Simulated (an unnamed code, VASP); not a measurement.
# NaF (Villiaumite): VASP beside the unnamed code

Wanted: the spread between two codes on one cell, functional and k mesh.

Program: the unnamed code. Level of theory: plane waves, with VASP 6.6.1 beside it; single point at PBE. Results are calculated unless marked as measured.

### 1. The starting structure

It takes space group Fm-3m (No. 225, cubic). The conventional cell has a = 4.640 Å, b = 4.640 Å, c = 4.640 Å, α = 90.00°, β = 90.00°, γ = 90.00°. Nearest to F lie 6 Na at 2.32 Å. Nearest to Na lie 6 F at 2.32 Å. Farther neighbours and most contacts between anions are not listed.

Structure file:

```xyz
12
Lattice="2.3200 4.6400 2.3200 4.6400 -2.3200 -2.3200 2.3200 2.3200 -4.6400" Properties=species:S:1:pos:R:3 pbc="T T T"
F     6.9600    2.3200   -2.3200
Na    4.6400    0.0000   -4.6400
Na    6.9600    2.3200   -4.6400
Na    2.3200    0.0000   -2.3200
Na    4.6400    2.3200   -2.3200
Na    0.0000    0.0000    0.0000
Na    2.3200    2.3200    0.0000
F     2.3200    2.3200   -2.3200
F     4.6400    2.3200    0.0000
F     4.6400    0.0000   -2.3200
F     4.6400    4.6400   -2.3200
F     4.6400    2.3200   -4.6400
```

### 2. VASP: single point, PBE

With cell and atoms fixed, the geometry can't cause a difference; cores, projectors, grids and the points listed under the comparison can.

Lines of VASP's logs that name or quote its potential files are left out.

INCAR reads:

```
SYSTEM = NaF
PREC = Accurate
ENCUT = 400
EDIFF = 1E-05
NELM = 100
ISMEAR = 0
SIGMA = 0.05
LREAL = .FALSE.
ALGO = Normal
GGA = PE
NBANDS = 54
LWAVE = .FALSE.
LCHARG = .FALSE.
KPAR = 2
NCORE = 4
ICORELEVEL = 1
```

POSCAR reads:

```
NaF
1.0
    2.3200000000      4.6400000000      2.3200000000
    4.6400000000     -2.3200000000     -2.3200000000
    2.3200000000      2.3200000000     -4.6400000000
F Na F
1 6 5
Direct
    0.7500000000      0.9166666667      0.4166666667
    0.0000000000      0.6666666667      0.6666666667
    0.5000000000      0.8333333333      0.8333333333
    0.0000000000      0.3333333333      0.3333333333
    0.5000000000      0.5000000000      0.5000000000
    0.0000000000      0.0000000000      0.0000000000
    0.5000000000      0.1666666667      0.1666666667
    0.2500000000      0.0833333333      0.5833333333
    0.7500000000      0.5833333333      0.0833333333
    0.2500000000      0.7500000000      0.2500000000
    0.7500000000      0.2500000000      0.7500000000
    0.2500000000      0.4166666667      0.9166666667
```

KPOINTS reads:

```
Automatic mesh
0
Gamma
3 3 3
0 0 0
```

The projector-augmented-wave data sets are F, Na_pv and F (PBE family, release 64).

Run with:

```bash
$ mpirun -np 8 vasp_std
```

Numbers of over 12 decimals in the logs are rounded to 6 here.

What it wrote:

```text
[banner, memory and clock lines left out]
running    8 mpi-ranks, on    1 nodes
 distrk:  each k-point on    4 cores,    2 groups
 distr:  one band on    4 cores,    1 groups

 POSCAR found type information on POSCAR F NaF
 POSCAR found :  3 types and      12 ions
 LDA part: xc-table for (Slater+PW92), standard interpolation
 POSCAR, INCAR and KPOINTS ok, starting setup
 FFT: planning ... GRIDC
 FFT: planning ... GRID_SOFT
 FFT: planning ... GRID
 WAVECAR not read
 entering main loop
       N       E                     dE             d eps       ncg     rms          rms(c)
DAV:   1     0.112140704614E+04    0.11214E+04   -0.37648E+04  1114   0.170E+03
DAV:   2     0.971100996326E+02   -0.10243E+04   -0.97873E+03  1240   0.526E+02
DAV:   3    -0.503146469256E+02   -0.14742E+03   -0.14582E+03  1182   0.207E+02
DAV:   4    -0.564911731966E+02   -0.61765E+01   -0.61486E+01  1234   0.460E+01
DAV:   5    -0.566352377595E+02   -0.14406E+00   -0.14404E+00  1162   0.716E+00    0.126E+01
DAV:   6    -0.515767347059E+02    0.50585E+01   -0.16786E+01  1560   0.213E+01    0.448E+00
DAV:   7    -0.515170843362E+02    0.59650E-01   -0.30016E-01  1242   0.363E+00    0.269E+00
DAV:   8    -0.515069449822E+02    0.10139E-01   -0.14412E-01  1464   0.473E+00    0.220E-01
DAV:   9    -0.515141400356E+02   -0.71951E-02   -0.41996E-02  1234   0.934E-01    0.136E-01
DAV:  10    -0.515145702607E+02   -0.43023E-03   -0.19801E-03  1238   0.487E-01    0.329E-02
DAV:  11    -0.515145721965E+02   -0.19358E-05   -0.13581E-04  1180   0.922E-02    0.105E-02
DAV:  12    -0.515145662031E+02    0.59934E-05   -0.11496E-05   774   0.588E-02
   1 F= -.51514566E+02 E0= -.51514566E+02  d E =-.833215E-22
```

OUTCAR, selected parts (step 2):

```text
ion  position               nearest neighbor table
   1  0.750  0.917  0.417-   3 2.32   4 2.32   2 2.32   7 2.32   6 2.32   5 2.32
   2  0.000  0.667  0.667-   8 2.32   9 2.32   1 2.32  12 2.32  11 2.32  10 2.32
   3  0.500  0.833  0.833-   1 2.32  12 2.32   9 2.32   8 2.32  11 2.32  10 2.32
   4  0.000  0.333  0.333-   1 2.32  12 2.32   9 2.32   8 2.32  11 2.32  10 2.32
   5  0.500  0.500  0.500-  10 2.32  11 2.32   9 2.32   1 2.32   8 2.32  12 2.32
   6  0.000  0.000  0.000-  10 2.32  11 2.32   9 2.32   1 2.32   8 2.32  12 2.32
   7  0.500  0.167  0.167-   8 2.32   9 2.32   1 2.32  12 2.32  11 2.32  10 2.32
   8  0.250  0.083  0.583-   2 2.32   7 2.32   4 2.32   3 2.32   6 2.32   5 2.32
   9  0.750  0.583  0.083-   2 2.32   7 2.32   4 2.32   3 2.32   6 2.32   5 2.32
  10  0.250  0.750  0.250-   5 2.32   6 2.32   4 2.32   2 2.32   3 2.32   7 2.32
  11  0.750  0.250  0.750-   5 2.32   6 2.32   4 2.32   2 2.32   3 2.32   7 2.32
  12  0.250  0.417  0.917-   3 2.32   4 2.32   2 2.32   7 2.32   6 2.32   5 2.32

  LATTYP: Found a base centered monoclinic cell.
 ALAT       =     5.6828162033
 B/A-ratio  =     1.7320508076
 C/A-ratio  =     1.0000000000
 COS(beta)  =    -0.3333333333

 Subroutine GETGRP returns: Found  4 space group operations
 (whereof  1 operations were pure point group operations)

The static configuration has the point symmetry C_1 .
 The point group associated with its full space group is C_2h.

 Found     10 irreducible k-points:

   k-points           NKPTS =     10   k-points in BZ     NKDIM =     10   number of bands    NBANDS=     54

   dimension x,y,z NGX =    40 NGY =   40 NGZ =   40
   dimension x,y,z NGXF=    80 NGYF=   80 NGZF=   80

   ENCUT  =  400.0 eV  29.40 Ry    5.42 a.u.   9.27  9.27  9.27*2*pi/ulx,y,z

   NELECT =      84.0000    total number of electrons

 k-points in reciprocal lattice and weights: Automatic mesh
   0.00000000  0.00000000  0.00000000       0.037
   0.33333333  0.00000000 -0.00000000       0.074
  -0.00000000  0.33333333  0.00000000       0.148
   0.33333333  0.33333333  0.00000000       0.148
  -0.33333333  0.33333333  0.00000000       0.148
   0.00000000  0.33333333  0.33333333       0.074
   0.33333333  0.33333333  0.33333333       0.148
   0.00000000 -0.33333333  0.33333333       0.074
   0.33333333 -0.33333333  0.33333333       0.074
  -0.33333333 -0.33333333  0.33333333       0.074

 the core state eigenenergies are
   1-  1s   -652.9571
   2-  1s  -1025.8958  2s    -49.1797
   3-  1s  -1025.8958  2s    -49.1797
   4-  1s  -1025.8958  2s    -49.1797
   5-  1s  -1025.8958  2s    -49.1797
   6-  1s  -1025.8958  2s    -49.1797
   7-  1s  -1025.8958  2s    -49.1797
   8-  1s   -652.9576
   9-  1s   -652.9580
  10-  1s   -652.9576
  11-  1s   -652.9580
  12-  1s   -652.9576

 E-fermi :  -1.7908

 k-point     1 :       0.0000    0.0000    0.0000
  band No.  band energies     occupation
    ...
     38      -2.3858      2.00000
     39      -2.3858      2.00000
     40      -2.1265      2.00000
     41      -2.1265      2.00000
     42      -2.1264      2.00000
     43       4.1684      0.00000
     44       8.6477      0.00000
     45      10.0598      0.00000
     46      10.0598      0.00000
     47      10.2738      0.00000
    ...

 k-point     2 :       0.3333    0.0000   -0.0000
  band No.  band energies     occupation
    ...
     38      -2.4659      2.00000
     39      -2.3175      2.00000
     40      -2.3175      2.00000
     41      -2.1901      2.00000
     42      -2.1900      2.00000
     43       5.0948      0.00000
     44       7.0836      0.00000
     45      10.0598      0.00000
     46      10.0598      0.00000
     47      10.2738      0.00000
    ...

 k-point     3 :      -0.0000    0.3333    0.0000
  band No.  band energies     occupation
    ...
     38      -2.4747      2.00000
     39      -2.4355      2.00000
     40      -2.3796      2.00000
     41      -2.2409      2.00000
     42      -2.2091      2.00000
     43       5.3419      0.00000
     44       7.8418      0.00000
     45       9.1328      0.00000
     46       9.3370      0.00000
     47       9.5996      0.00000
    ...

  Total       -5.1000503     -5.0796083     -5.1000503      0.0137034      0.0137035     -0.0131997
  in kB      -54.5305453    -54.3119761    -54.5305453      0.1465193      0.1465195     -0.1411336
  external PRESSURE =     -54.4576889 kB  Pullay stress =       0.0000000 kB

  energy-cutoff  :      400.00
  volume of cell :      149.85
      direct lattice vectors                 reciprocal lattice vectors
     2.320000000  4.640000000  2.320000000     0.107758621  0.107758621  0.107758621
     4.640000000 -2.320000000 -2.320000000     0.179597701 -0.107758621  0.035919540
     2.320000000  2.320000000 -4.640000000    -0.035919540  0.107758621 -0.179597701

 POSITION                                       TOTAL-FORCE (eV/Angst)
 -----------------------------------------------------------------------------------
      6.96000      2.32000     -2.32000        -0.000000     -0.000000      0.000000
      4.64000      0.00000     -4.64000        -0.000022     -0.000001     -0.000022
      6.96000      2.32000     -4.64000        -0.000230      0.000007      0.000245
      2.32000      0.00000     -2.32000        -0.000245     -0.000007      0.000230
      4.64000      2.32000     -2.32000         0.000245      0.000007     -0.000230
      0.00000      0.00000      0.00000         0.000230     -0.000007     -0.000245
      2.32000      2.32000     -0.00000         0.000022      0.000001      0.000022
      2.32000      2.32000     -2.32000         0.000307     -0.000000     -0.000307
      4.64000      2.32000      0.00000         0.000294     -0.000000     -0.000294
      4.64000      0.00000     -2.32000        -0.000307     -0.000000      0.000307
      4.64000      4.64000     -2.32000        -0.000294     -0.000000      0.000294
      4.64000      2.32000     -4.64000        -0.000000     -0.000000      0.000000
 -----------------------------------------------------------------------------------
    total drift:                                0.000003     -0.000000     -0.000003

  FREE ENERGIE OF THE ION-ELECTRON SYSTEM (eV)
  ---------------------------------------------------
  free  energy   TOTEN  =       -51.5145662031 eV

  energy  without entropy=      -51.5145662031  energy(sigma->0) =      -51.51456620

[... 3 further parts left out ...]
```

The gap is read on the k-mesh alone, so it is an upper bound where the band edges lie off the mesh. These are scalar-relativistic Kohn-Sham levels of the ground state, with no core hole, so they are not binding energies.

### 3. The unnamed code: single point, PBE

The unnamed code runs on its default PAW (the set named soft_2) files.

The same cell, functional, mesh and smearing now go to the unnamed code, which takes its cutoff from its data sets.

input.yaml reads:

```yaml
crystal:
  lattice:
    - [2.32, 4.64, 2.32]
    - [4.64, -2.32, -2.32]
    - [2.32, 2.32, -4.64]
  atoms:
    - { symbol: F, position: [0.75, 0.9166666667, 0.4166666667] }
    - { symbol: Na, position: [0.0, 0.6666666667, 0.6666666667] }
    - { symbol: Na, position: [0.5, 0.8333333333, 0.8333333333] }
    - { symbol: Na, position: [0.0, 0.3333333333, 0.3333333333] }
    - { symbol: Na, position: [0.5, 0.5, 0.5] }
    - { symbol: Na, position: [0.0, 0.0, 0.0] }
    - { symbol: Na, position: [0.5, 0.1666666667, 0.1666666667] }
    - { symbol: F, position: [0.25, 0.0833333333, 0.5833333333] }
    - { symbol: F, position: [0.75, 0.5833333333, 0.0833333333] }
    - { symbol: F, position: [0.25, 0.75, 0.25] }
    - { symbol: F, position: [0.75, 0.25, 0.75] }
    - { symbol: F, position: [0.25, 0.4166666667, 0.9166666667] }
hamiltonian:
  xc: pbe
  pseudopotentials: { kind: paw }
kpoints:
  mp_grid: { grid: [3, 3, 3] }
scf:
  occupations: { method: gaussian, width: 0.05 }
  n_extra_bands: 7
output:
  forces: true
  stress: true
  eigenvalues: true
```

Run with:

```bash
$ dft run input.yaml --threads 4 --pin off --max-ram 9216MiB --backend cpu --events-out ev --progress --plain --runs-dir out
```

What it wrote:

```text
scf.n_extra_bands = 7 over 48 filled bands (N_el = 96.0): the run solves 55 bands
Engine: dft, aarch64-unknown-linux-gnu
Pseudopotentials: kind: paw
Pseudopotential: F, paw, valence charge 7, recommended cutoff 420 eV (normal), F.paw
Pseudopotential: Na, paw, valence charge 9, recommended cutoff 420 eV (normal), Na.paw
Functional definition: PBE
  parameter kappa = 0.804
  parameter beta = 0.066725
  exchange = pbe_x(kappa = kappa, mu = beta*pi^2/3)
  correlation = pbe_c(beta = beta)
Crystal: 12 atoms, lattice volume = 149.846 Å³
Basis set: ecut = 420 eV, 2967 PW (Γ), exchange–correlation on 80×80×80 points (8 copies of the dense FFT grid, shifted against one another)
Bands: 55, of which v1, the nominal top of the filled ones, is band 48 counted from 1 (47 counted from 0)
Symmetry: 24 space group operations
Space group: Fm-3m (ITA 225), of the structure as read, at distance tolerance 5.3e-5 Å
k-points: 10 of 27
Non-local potential: F, projectors of the file, l = 0: 2, l = 1: 2, l = 2: 1
Non-local potential: Na, projectors of the file, l = 0: 3, l = 1: 2, l = 2: 1
PAW form: soft (Blöchl's): semilocal exchange-correlation on the pseudo side does not see the compensation charge
PAW one-centre angular grid: F, 110 points (default); XC on 64 Gauss nodes
PAW one-centre angular grid: Na, 110 points (default); XC on 64 Gauss nodes
Initial density: superposition of atomic densities (neutral atoms: chi_scale 0, normalization atom), corrected by the library's trained network
Initial wavefunctions: pseudopotential atomic-orbital guess
Functional: x = pbe(κ = 0.804, μ = 0.219515), c = pbe(β = 0.066725)
SCF iter   1: F=—  HF=-13784.555557 eV  |F-HF|=—  |Δ(HF+E_count)|=         —  Δρ=6.13e-4  dr2=1.88e-4  ethr=1.77e-3  ⟨swp⟩=5.7  Hψ=1962  notcnv=0  defer=1
preconditioner: auto → Resta (q_TF=auto, 2.533 Å⁻¹)  ε∞=2.6  [insulator: Δε(μ)=6.290 eV  Ē_g=22.102 eV  σ=0.050 eV  W_gap=1.00  n_scr=38 (ndim 8)  ℏωp=27.8 eV  f_vac=0.112  D(μ)=0.00/eV (n_scr^D=0)  ε∞_Penn≈2.6]
SCF iter   2: F=—  HF=-13784.553453 eV  |F-HF|=—  |Δ(HF+E_count)|=   2.10e-3  Δρ=3.57e-4  dr2=1.06e-4  ethr=1.96e-7  ⟨swp⟩=2.1  Hψ=1138  notcnv=0  defer=3
SCF iter   3: F=—  HF=-13784.553569 eV  |F-HF|=—  |Δ(HF+E_count)|=   1.15e-4  Δρ=1.73e-4  dr2=2.15e-5  ethr=1.10e-7  ⟨swp⟩=2.0  Hψ=710  notcnv=0  defer=3
SCF iter   4: F=—  HF=-13784.553516 eV  |F-HF|=—  |Δ(HF+E_count)|=   5.25e-5  Δρ=4.22e-5  dr2=1.48e-6  ethr=2.24e-8  ⟨swp⟩=3.0  Hψ=1010  notcnv=0  defer=3
SCF iter   5: F=—  HF=-13784.553517 eV  |F-HF|=—  |Δ(HF+E_count)|=   9.06e-7  Δρ=3.87e-5  dr2=9.42e-7  ethr=1.54e-9  ⟨swp⟩=2.0  Hψ=961  notcnv=0  defer=3
SCF iter   6: F=-13784.553518 eV  HF=-13784.553518 eV  |F-HF|=1.76e-8  |Δ(HF+E_count)|=   5.90e-7  Δρ=3.68e-6  dr2=8.01e-9  ethr=1.04e-10  ⟨swp⟩=5.8  Hψ=2274  notcnv=0
SCF 1 converged in 6 iterations: F = -13784.553518 eV  dr2 = 8.01e-9
  greatest PAW one-centre occupation: 0.999 electrons in one spin orbital (limit 2), on the Na atom at site 6 (counted from 0), in its partial waves of l = 0
SCF converged after 6 iterations
Free energy (F): -13784.553518 eV
Harris-Foulkes:  -13784.553518 eV  (|F-HF|=1.76e-8)
Internal energy: -13784.553518 eV  (E = F + TS)
E sigma→0 (E₀):  -13784.553518 eV
Fermi energy:    4.138685 eV
--- Per-component energies (eV) ---
  E_band       = -1403.918780
  E_kinetic    = 1975.288668
  E_local      = -10170.952159  (includes V_loc(G=0)·N_el)
  E_nonlocal   = 1132.227275
  E_hartree    = 3609.356557
  E_xc         = -721.181473
  E_vxc        = -925.078677  (∫ρ·V_xc dr)
  E_paw        = -2781.839053  (= ΣΔE_a)
  E_vpaw       = -634.128869  (= ΣTr[D̂ρ^β])
  E_aug_tail   = 0.012077  (compensation charges beyond the density's cutoff)
  E_ewald      = -6827.465408
  E_smearing   = -0.000000  (= −TS)
  E_closure    = -0.000000  (closes the sum)
  Σ components = -13784.553518   (vs F -13784.553518, Δ=0.00e0)
--- Forces (eV/Å), atoms counted from 1 ---
  atom   1  F     -0.00000000     0.00000000     0.00000000
  atom   2  Na    -0.00000000     0.00000000     0.00000000
  atom   3  Na     0.00000000     0.00000000     0.00000000
  atom   4  Na    -0.00000000    -0.00000000     0.00000000
  atom   5  Na    -0.00000000     0.00000000    -0.00000000
  atom   6  Na     0.00000000     0.00000000     0.00000000
  atom   7  Na     0.00000000     0.00000000     0.00000000
  atom   8  F     -0.00000000     0.00000000     0.00000000
  atom   9  F      0.00000000     0.00000000     0.00000000
  atom  10  F      0.00000000     0.00000000     0.00000000
  atom  11  F      0.00000000     0.00000000    -0.00000000
  atom  12  F     -0.00000000     0.00000000     0.00000000
  max |Σ_I F_I| component: 6.37e-25 eV/Å
--- Stress (GPa, compression-positive) ---
        1.926420      -0.000099       0.000253
       -0.000099       1.927666      -0.000099
        0.000253      -0.000099       1.926420
  P = ⅓ Tr σ = 1.9268 GPa (19.268 kbar)
--- Band table (eV; the first three rows and the last of 10) ---
  k-point 0: bands = [... 44 lower, 0.7415, 0.9911, 0.9912, 0.9912, 7.2858, 11.7567, 13.1632, 13.1632, ... 3 higher]
  k-point 1: bands = [... 44 lower, 0.6855, 0.7407, 0.8792, 0.9119, 8.4553, 10.9468, 12.2384, 12.4410, ... 3 higher]
  k-point 2: bands = [... 44 lower, 0.7268, 0.7820, 0.8800, 0.9261, 8.3652, 10.7047, 11.9753, 12.5702, ... 3 higher]
  k-point 9: bands = [... 44 lower, 0.7300, 0.7446, 0.7446, 0.7701, 10.1004, 11.1251, 11.1251, 11.4328, ... 3 higher]
```

The job ended after 2.4 s (4 threads of Arm Neoverse N1, shared host; peak memory 0.48 GiB).

Reading the cycles: dr2 is the Hartree energy of the density residual (eV), the measure of convergence; HF is the Harris–Foulkes estimate of the energy, which meets the free energy F at convergence.

The run ends at a pressure of 1.93 GPa.

### 4. Comparison

Known differences besides the PAW data sets themselves: the data sets hold 96 valence electrons in the unnamed code (default PAW (the set named soft_2) files) and 84 in VASP; the cutoff is 420 eV in the unnamed code and 400 eV in VASP; VASP leaves aspherical gradient terms in its spheres out (LASPH is not set), the unnamed code keeps them. Total energies have different zeros and are not compared.

Both answers:

| quantity | unnamed code | VASP | difference |
| --- | --- | --- | --- |
| pressure (GPa) | 1.93 | -5.45 | +7.37 |
| gap on the k mesh (eV) | 6.295 | 6.295 | 0.000 |

The unnamed code's pressure holds a Pulay correction of 0.44 GPa; VASP's holds none.

### 5. What moves the difference

The difference is large enough to ask for its cause, so further runs change the set-up of one program at a time, as the table lists.

| run | difference in pressure (GPa) |
| --- | --- |
| as above | 7.4 |
| unnamed code's all-electron LAPW method | 7.4 |
| unnamed code's larger PAW set (cutoff 1300 eV) | 7.4 |
| norm-conserving potentials (cutoff 1320 eV) | 7.4 |

Wall times of the further runs, in the table's order: the unnamed code 22 s, the unnamed code 16 s and the unnamed code 13 s, on 4 threads of Arm Neoverse N1, shared host.

### 6. Results

```yaml
difference_in_pressure_single_point_pbe: 7.4 GPa
```

**Reading.** The difference in pressure is 7.4 GPa (single point, PBE), beyond the 1 GPa picked in this series as the mark of a large difference. For single point, PBE: no further run halves the difference in pressure; only the unnamed code's side was varied, and the unnamed code's runs with other potentials lie closer to each other than to VASP, which for this quantity points to VASP's side; this was not tested here. The all-electron run, which needs no data set, lies 7.4 GPa from VASP and 0.022 GPa from the unnamed code's PAW result, so it sides with the unnamed code. Differences of this kind measure data sets and numerical settings, not the functional's error against experiment.

[Lines on the potential files, build, host, timing and source positions are cut from VASP's logs without a mark.]

[Logs are printed without paths, hosts, clocks, repeated set-up lines and the standing remarks that a program may print on its own settings, such as how far it seeks lower states.]

[Hosts, paths, dates, database ids (printed as entryN), source tags and the programs' standing remarks are cut or masked in the printed files.]
